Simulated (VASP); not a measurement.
# NbB2 (P6/mmm) in VASP: notebook

The runs below take NbB2 through single point, with r2SCAN.

Everything below comes from runs of VASP 6.6.1. Logs are shortened: lines on timing, memory, paths and dates and some standing lists are left out, and cuts for length are marked.

## 1. The cell of the first run

Symmetry: P6/mmm, No. 191, hexagonal system. Conventional cell: a = 2.984 Å, b = 2.984 Å, c = 3.161 Å, α = 90.00°, β = 90.00°, γ = 120.00°. Within 3.2 Å of Nb (site symmetry 6/mmm) lie 12 B at 2.34 Å and 8 Nb at 2.98 to 3.16 Å. Within 2.4 Å of B (site symmetry -6m2) lie 3 B at 1.72 Å and 6 Nb at 2.34 Å.

## 2. Single point, r2SCAN (8.12 Å³/atom)

POSCAR

```
NbB2
1.0
    2.9839376984      0.0000000000      0.0000000000
   -1.4919688492      2.5841658501      0.0000000000
    0.0000000000      0.0000000000      3.1609315428
Nb B
1 2
Direct
    0.0000000000      0.0000000000      0.0000000000
    0.3333333333      0.6666666667      0.5000000000
    0.6666666667      0.3333333333      0.5000000000
```

INCAR.step1

```
SYSTEM = NbB2
PREC = Accurate ; ENCUT = 520
ISMEAR = 0 ; SIGMA = 0.1
LREAL = .FALSE. ; LASPH = .TRUE.
NELM = 100 ; NBANDS = 16
GGA = PE ; ALGO = Normal
EDIFF = 1E-4 ; LWAVE = .TRUE.
LCHARG = .FALSE.
```

INCAR.step2

```
SYSTEM = NbB2
PREC = Accurate ; ENCUT = 520
EDIFF = 1E-6 ; ISMEAR = 0
SIGMA = 0.1 ; LREAL = .FALSE.
LASPH = .TRUE. ; NELM = 100
ALGO = Normal ; ISIF = 2
LWAVE = .FALSE. ; LCHARG = .FALSE.
METAGGA = R2SCAN ; LMIXTAU = .TRUE.
NBANDS = 16 ; ISTART = 1
```

KPOINTS

```
Automatic mesh
0
G
  18 18 14
  0 0 0
```

Potentials or basis: VASP PAW PBE potentials, release 64 (Nb_sv, B).

Started as:

```console
cat potpaw_PBE.64/Nb_sv/POTCAR potpaw_PBE.64/B/POTCAR > POTCAR
cp INCAR.step1 INCAR
mpirun -np 1 vasp_std > vasp.out
cp INCAR.step2 INCAR
mpirun -np 1 vasp_std > vasp.out
```

OUTCAR:

```text
SYSTEM = NbB2
   PREC = Accurate
   ENCUT = 520
   EDIFF = 1E-6
   ISMEAR = 0
   LREAL = .FALSE.
   LASPH = .TRUE.
   NELM = 100
   ISIF = 2
   METAGGA = R2SCAN
   ISTART = 1

 ion  position               nearest neighbor table
   1  0.000  0.000  0.000-   2 2.34   3 2.34   2 2.34   3 2.34   2 2.34   2 2.34   3 2.34   3 2.34
                             3 2.34   3 2.34   2 2.34   2 2.34
   2  0.333  0.667  0.500-   3 1.72   3 1.72   3 1.72   1 2.34   1 2.34   1 2.34   1 2.34   1 2.34
                             1 2.34
   3  0.667  0.333  0.500-   2 1.72   2 1.72   2 1.72   1 2.34   1 2.34   1 2.34   1 2.34   1 2.34
                             1 2.34

  LATTYP: Found a hexagonal cell.
 ALAT       =     2.9839376984
 C/A-ratio  =     1.0593155294

  Lattice vectors:

 A1 = (   2.9839376984,   0.0000000000,   0.0000000000)
 A2 = (  -1.4919688492,   2.5841658501,   0.0000000000)
 A3 = (   0.0000000000,   0.0000000000,   3.1609315428)

Analysis of symmetry for initial positions (statically):
=====================================================================
 Subroutine PRICEL returns:
 Original cell was already a primitive cell.

 Routine SETGRP: Setting up the symmetry group for a
 hexagonal supercell.

 Subroutine GETGRP returns: Found 24 space group operations
 (whereof 24 operations were pure point group operations)
 out of a pool of 24 trial point group operations.

The static configuration has the point symmetry D_6h.

Analysis of symmetry for dynamics (positions and initial velocities):
=====================================================================
 Subroutine PRICEL returns:
 Original cell was already a primitive cell.

 Routine SETGRP: Setting up the symmetry group for a
 hexagonal supercell.

 Subroutine GETGRP returns: Found 24 space group operations
 (whereof 24 operations were pure point group operations)
 out of a pool of 24 trial point group operations.

The dynamic configuration has the point symmetry D_6h.

 Subroutine INISYM returns: Found 24 space group operations
 (whereof 24 operations are pure point group operations),
 and found     1 'primitive' translations

----------------------------------------------------------------------------------------

                                     Primitive cell

  volume of cell :      24.3739

[... 89 lines left out ...]
   NELM   =    100;   NELMIN=  2; NELMDL=  0     # of ELM steps
   EDIFF  = 0.1E-05   stopping-criterion for ELM
   LREAL  =      F    real-space projection
   EDIFFG = 0.1E-04   stopping-criterion for IOM
   NSW    =      0    number of steps for IOM
   IBRION =     -1    ionic relax: 0-MD 1-quasi-New 2-CG
   NFREE  =      0    steps in history (QN), initial steepest desc. (CG)
   ISIF   =      2    stress and relaxation
   ISYM   =      2    0-nonsym 1-usesym 2-fastsym
   POTIM  = 0.5000    time-step for ionic-motion
   TEBEG  =    0.0;   TEEND  =   0.0 temperature during run
   PSTRESS=    0.0 pullay stress
   NELECT =      19.0000    total number of electrons
   NUPDOWN=      -1.0000    fix difference up-down
   EMIN   =  10.00;   EMAX   =-10.00  energy-range for DOS
   EFERMI =   0.00;   METHOD = LEGACY
   ISMEAR =     0;   SIGMA  =   0.10  broadening in eV -4-tet -1-fermi 0-gaus
   EFERMI_NEDOS =   21; number of points for ismear=-14 and -15
   IALGO  =     38    algorithm
   IMIX   =      4    mixing-type and parameters
     AMIX     =   0.40;   BMIX     =  1.00
     AMIX_MAG =   1.60;   BMIX_MAG =  1.00
  volume/ion in A,a.u.               =       8.12        54.83
  Fermi-wavevector in a.u.,A,eV,Ry     =   1.506668  2.847190 30.885893  2.270049
  Thomas-Fermi vector in A             =   2.617355
   LORBIT       =      0    0 simple, 1 ext, 2 COOP (PROOUT), +10 PAW based schemes
   METAGGA = R2SCAN    functional components
   LHFCALC =     F    Hartree Fock is set to
   AEXX    =    0.0000 exact exchange contribution
   IVDW    =     0    specifies the selected vdW correction
   LEPSILON=     F    determine dielectric tensor
   LRPA    =     F    only Hartree local field effects (RPA)
 non-spin polarized calculation
 Gauss-broadening in eV      SIGMA  =   0.10
  energy-cutoff  :      520.00
  volume of cell :       24.37
 maximum number of plane-waves:       678
 NGX is ok and might be reduce to    24
   NGX = 11   NGY = 11   NGZ = 11

 number of electron      19.0000000 magnetization

 Free energy of the ion-electron system (eV)
  ---------------------------------------------------
  ext. energy  EPLUGINS =         0.00000000
  ---------------------------------------------------
  free energy    TOTEN  =       -41.34377046 eV

  energy without entropy =      -41.33825082  energy(sigma->0) =      -41.34101064

 E-fermi :  14.5154     XC(G=0): -14.9010

 val. band max:       14.5094129601   @ k =   0.4444   0.0556   0.0714
 cond. band min:      14.5267859961   @ k =   0.0556  -0.0000   0.3571
 fundamental gap:      0.0173730360
 Fermi energy:        14.5153777501

 k-point     1 :       0.0000    0.0000    0.0000
  band No.  band energies     occupation
      1     -43.0570      2.00000
      2     -18.5726      2.00000
      3     -17.9555      2.00000
      4     -17.9555      2.00000
      5      -1.6142      2.00000
      6       9.2778      2.00000
[... 433 lines left out ...]
      3     -18.3529      2.00000
      4     -18.3105      2.00000
      5       2.2791      2.00000
      6       4.1635      2.00000
[... 8 lines left out ...]
     15      24.4330      0.00000
     16      24.5330      0.00000

 [... further k-points ...]

------------------------ aborting loop because EDIFF is reached ----------------------------------------

  FORCE on cell =-STRESS in cart. coord.  units (eV):
  Direction    XX          YY          ZZ          XY          YZ          ZX
  --------------------------------------------------------------------------------------
  -------------------------------------------------------------------------------------
  Total        7.4013237      7.4013237      7.3475829     -0.0000000     -0.0000000     -0.0000000
  in kB      486.5133437    486.5133437    482.9807821     -0.0000000     -0.0000000     -0.0000000
  external PRESSURE =     485.3358232 kB  Pullay stress =       0.0000000 kB

 VOLUME and BASIS-vectors are now :
 -----------------------------------------------------------------------------
  energy-cutoff  :      520.00
  volume of cell :       24.37
      direct lattice vectors                 reciprocal lattice vectors
     2.983937698  0.000000000  0.000000000     0.335127640  0.193486033  0.000000000
    -1.491968849  2.584165850  0.000000000     0.000000000  0.386972067  0.000000000
     0.000000000  0.000000000  3.160931543     0.000000000  0.000000000  0.316362435

 POSITION                                       TOTAL-FORCE (eV/Angst)
 -----------------------------------------------------------------------------------
      0.00000      0.00000      0.00000         0.000000      0.000000      0.000000
     -0.00000      1.72278      1.58047        -0.000000     -0.000000     -0.000000
      1.49197      0.86139      1.58047         0.000000      0.000000      0.000000
 -----------------------------------------------------------------------------------
    total drift:                               -0.000000      0.000000      0.000000

  FREE ENERGIE OF THE ION-ELECTRON SYSTEM (eV)
  ---------------------------------------------------
  free  energy   TOTEN  =       -41.3437704630 eV

  energy  without entropy=      -41.3382508245  energy(sigma->0) =      -41.34101064
```

OSZICAR.step1:

```text
N       E                     dE             d eps       ncg     rms          rms(c)
DAV:   1     0.142836441193E+03    0.14284E+03   -0.10089E+04  9488   0.119E+03
DAV:   2    -0.227761546942E+02   -0.16561E+03   -0.16034E+03 11672   0.405E+02
DAV:   3    -0.287073481528E+02   -0.59312E+01   -0.58346E+01 15040   0.664E+01
DAV:   4    -0.288923200499E+02   -0.18497E+00   -0.18485E+00 12136   0.105E+01
DAV:   5    -0.288968337371E+02   -0.45137E-02   -0.45121E-02 15304   0.148E+00    0.142E+01
DAV:   6    -0.253250710090E+02    0.35718E+01   -0.11748E+01 15496   0.279E+01    0.391E+00
DAV:   7    -0.253451954101E+02   -0.20124E-01   -0.42560E-01 11280   0.549E+00    0.241E+00
DAV:   8    -0.253498041687E+02   -0.46088E-02   -0.82380E-02 17704   0.240E+00    0.325E-01
DAV:   9    -0.253487165413E+02    0.10876E-02   -0.58030E-03 13584   0.802E-01    0.145E-01
DAV:  10    -0.253485321168E+02    0.18442E-03   -0.84106E-04 12448   0.280E-01    0.259E-02
DAV:  11    -0.253485188508E+02    0.13266E-04   -0.62243E-05  6536   0.102E-01
   1 F= -.25348519E+02 E0= -.25345676E+02  d E =-.568646E-02
```

Run time: 7.1 min. Hardware: 1 thread of AMD EPYC 7R13 (Zen 3), shared host; peak memory 0.2 GiB.

Results:

```
Free energy            : -41.3438 eV
Pressure               : 48.5 GPa
Band gap on the k mesh : zero (an odd number of electrons rules out a gap without spin polarisation)
```

Levels at points of the mesh, in eV from the Fermi level:
| k point | band 7 | band 8 | band 9 | band 10 | band 11 | band 12 |
| --- | --- | --- | --- | --- | --- | --- |
| (0.00, 0.00, 0.00) | -5.24 | -5.13 | -3.49 | 1.59 | 1.59 | 3.93 |
| (0.50, 0.00, 0.00) | -6.20 | -5.41 | -4.93 | 0.41 | 1.87 | 3.11 |
| (0.00, 0.00, 0.50) | -2.44 | -2.44 | -2.29 | -2.29 | -1.46 | -1.46 |
| (0.50, 0.00, 0.50) | -7.47 | -6.95 | -3.70 | 2.88 | 3.61 | 4.08 |

Caveat: the cell stands under pressure; the PAW data sets were made with another functional, which shifts forces and pressure a little; an odd number of electrons without spin polarisation forces a metal; a magnetic or distorted state may lie lower.

## 3. Single point, r2SCAN (8.40 Å³/atom)

This run uses another cell than the first one, of 8.40 Å³/atom.

POSCAR

```
NbB2
1.0
    3.0146997297      0.0000000000      0.0000000000
   -1.5073498649      2.6108065507      0.0000000000
    0.0000000000      0.0000000000      3.2023234010
Nb B
1 2
Direct
    0.0000000000      0.0000000000      0.0000000000
    0.3333333333      0.6666666667      0.5000000000
    0.6666666667      0.3333333333      0.5000000000
```

INCAR.step1

```
SYSTEM = NbB2
ALGO     = Normal         ! electronic algorithm
EDIFF    = 1E-4           ! SCF threshold, eV
ENCUT    = 520            ! plane-wave cutoff, eV
GGA      = PE             ! functional
ISMEAR   = 0              ! smearing method
LASPH    = .TRUE.         ! aspherical terms in the spheres
LCHARG   = .FALSE.        ! write CHGCAR
LREAL    = .FALSE.        ! projectors in reciprocal space
LWAVE    = .TRUE.         ! write WAVECAR
NBANDS   = 16             ! bands
NELM     = 100            ! most SCF steps
PREC     = Accurate       ! precision mode
SIGMA    = 0.1            ! smearing width, eV
```

INCAR.step2

```
SYSTEM = NbB2
ALGO     = Normal         ! electronic algorithm
EDIFF    = 1E-6           ! SCF threshold, eV
ENCUT    = 520            ! plane-wave cutoff, eV
ISIF     = 2              ! what is computed and relaxed
ISMEAR   = 0              ! smearing method
ISTART   = 1            
LASPH    = .TRUE.         ! aspherical terms in the spheres
LCHARG   = .FALSE.        ! write CHGCAR
LMIXTAU  = .TRUE.       
LREAL    = .FALSE.        ! projectors in reciprocal space
LWAVE    = .FALSE.        ! write WAVECAR
METAGGA  = R2SCAN         ! meta-GGA
NBANDS   = 16             ! bands
NELM     = 100            ! most SCF steps
PREC     = Accurate       ! precision mode
SIGMA    = 0.1            ! smearing width, eV
```

KPOINTS

```
k-points
0
G
  18 18 14
  0 0 0
```

Potentials or basis: VASP PAW PBE potentials, release 64 (Nb_sv, B).

Started as:

```console
cat potpaw_PBE.64/Nb_sv/POTCAR potpaw_PBE.64/B/POTCAR > POTCAR
cp INCAR.step1 INCAR
mpirun -np 1 vasp_std > vasp.out
cp INCAR.step2 INCAR
mpirun -np 1 vasp_std > vasp.out
```

Wall time 6.2 min (1 thread of AMD EPYC 7R13 (Zen 3), shared host); peak memory 0.2 GiB.

Results (log left out):

- Free energy: -41.5558 eV
- Pressure: 33.4 GPa
- Band gap on the k mesh: zero (an odd number of electrons rules out a gap without spin polarisation)

Stress tensor (GPa, compression positive):
```
33.60  0.00  0.00
 0.00 33.60  0.00
 0.00  0.00 33.14
```

Levels at points of the mesh, in eV from the Fermi level:
```csv
k point,band 7,band 8,band 9,band 10,band 11,band 12
"(0.00, 0.00, 0.00)",-5.05,-4.95,-3.49,1.51,1.51,3.75
"(0.50, 0.00, 0.00)",-6.02,-5.20,-4.83,0.38,1.84,2.98
"(0.00, 0.00, 0.50)",-2.35,-2.35,-2.17,-2.17,-1.39,-1.39
"(0.50, 0.00, 0.50)",-7.24,-6.73,-3.73,2.70,3.45,3.94
```

Caveat: the cell stands under pressure; the PAW data sets were made with another functional, which shifts forces and pressure a little; an odd number of electrons without spin polarisation forces a metal; a magnetic or distorted state may lie lower.

[end of part 1 of 3]
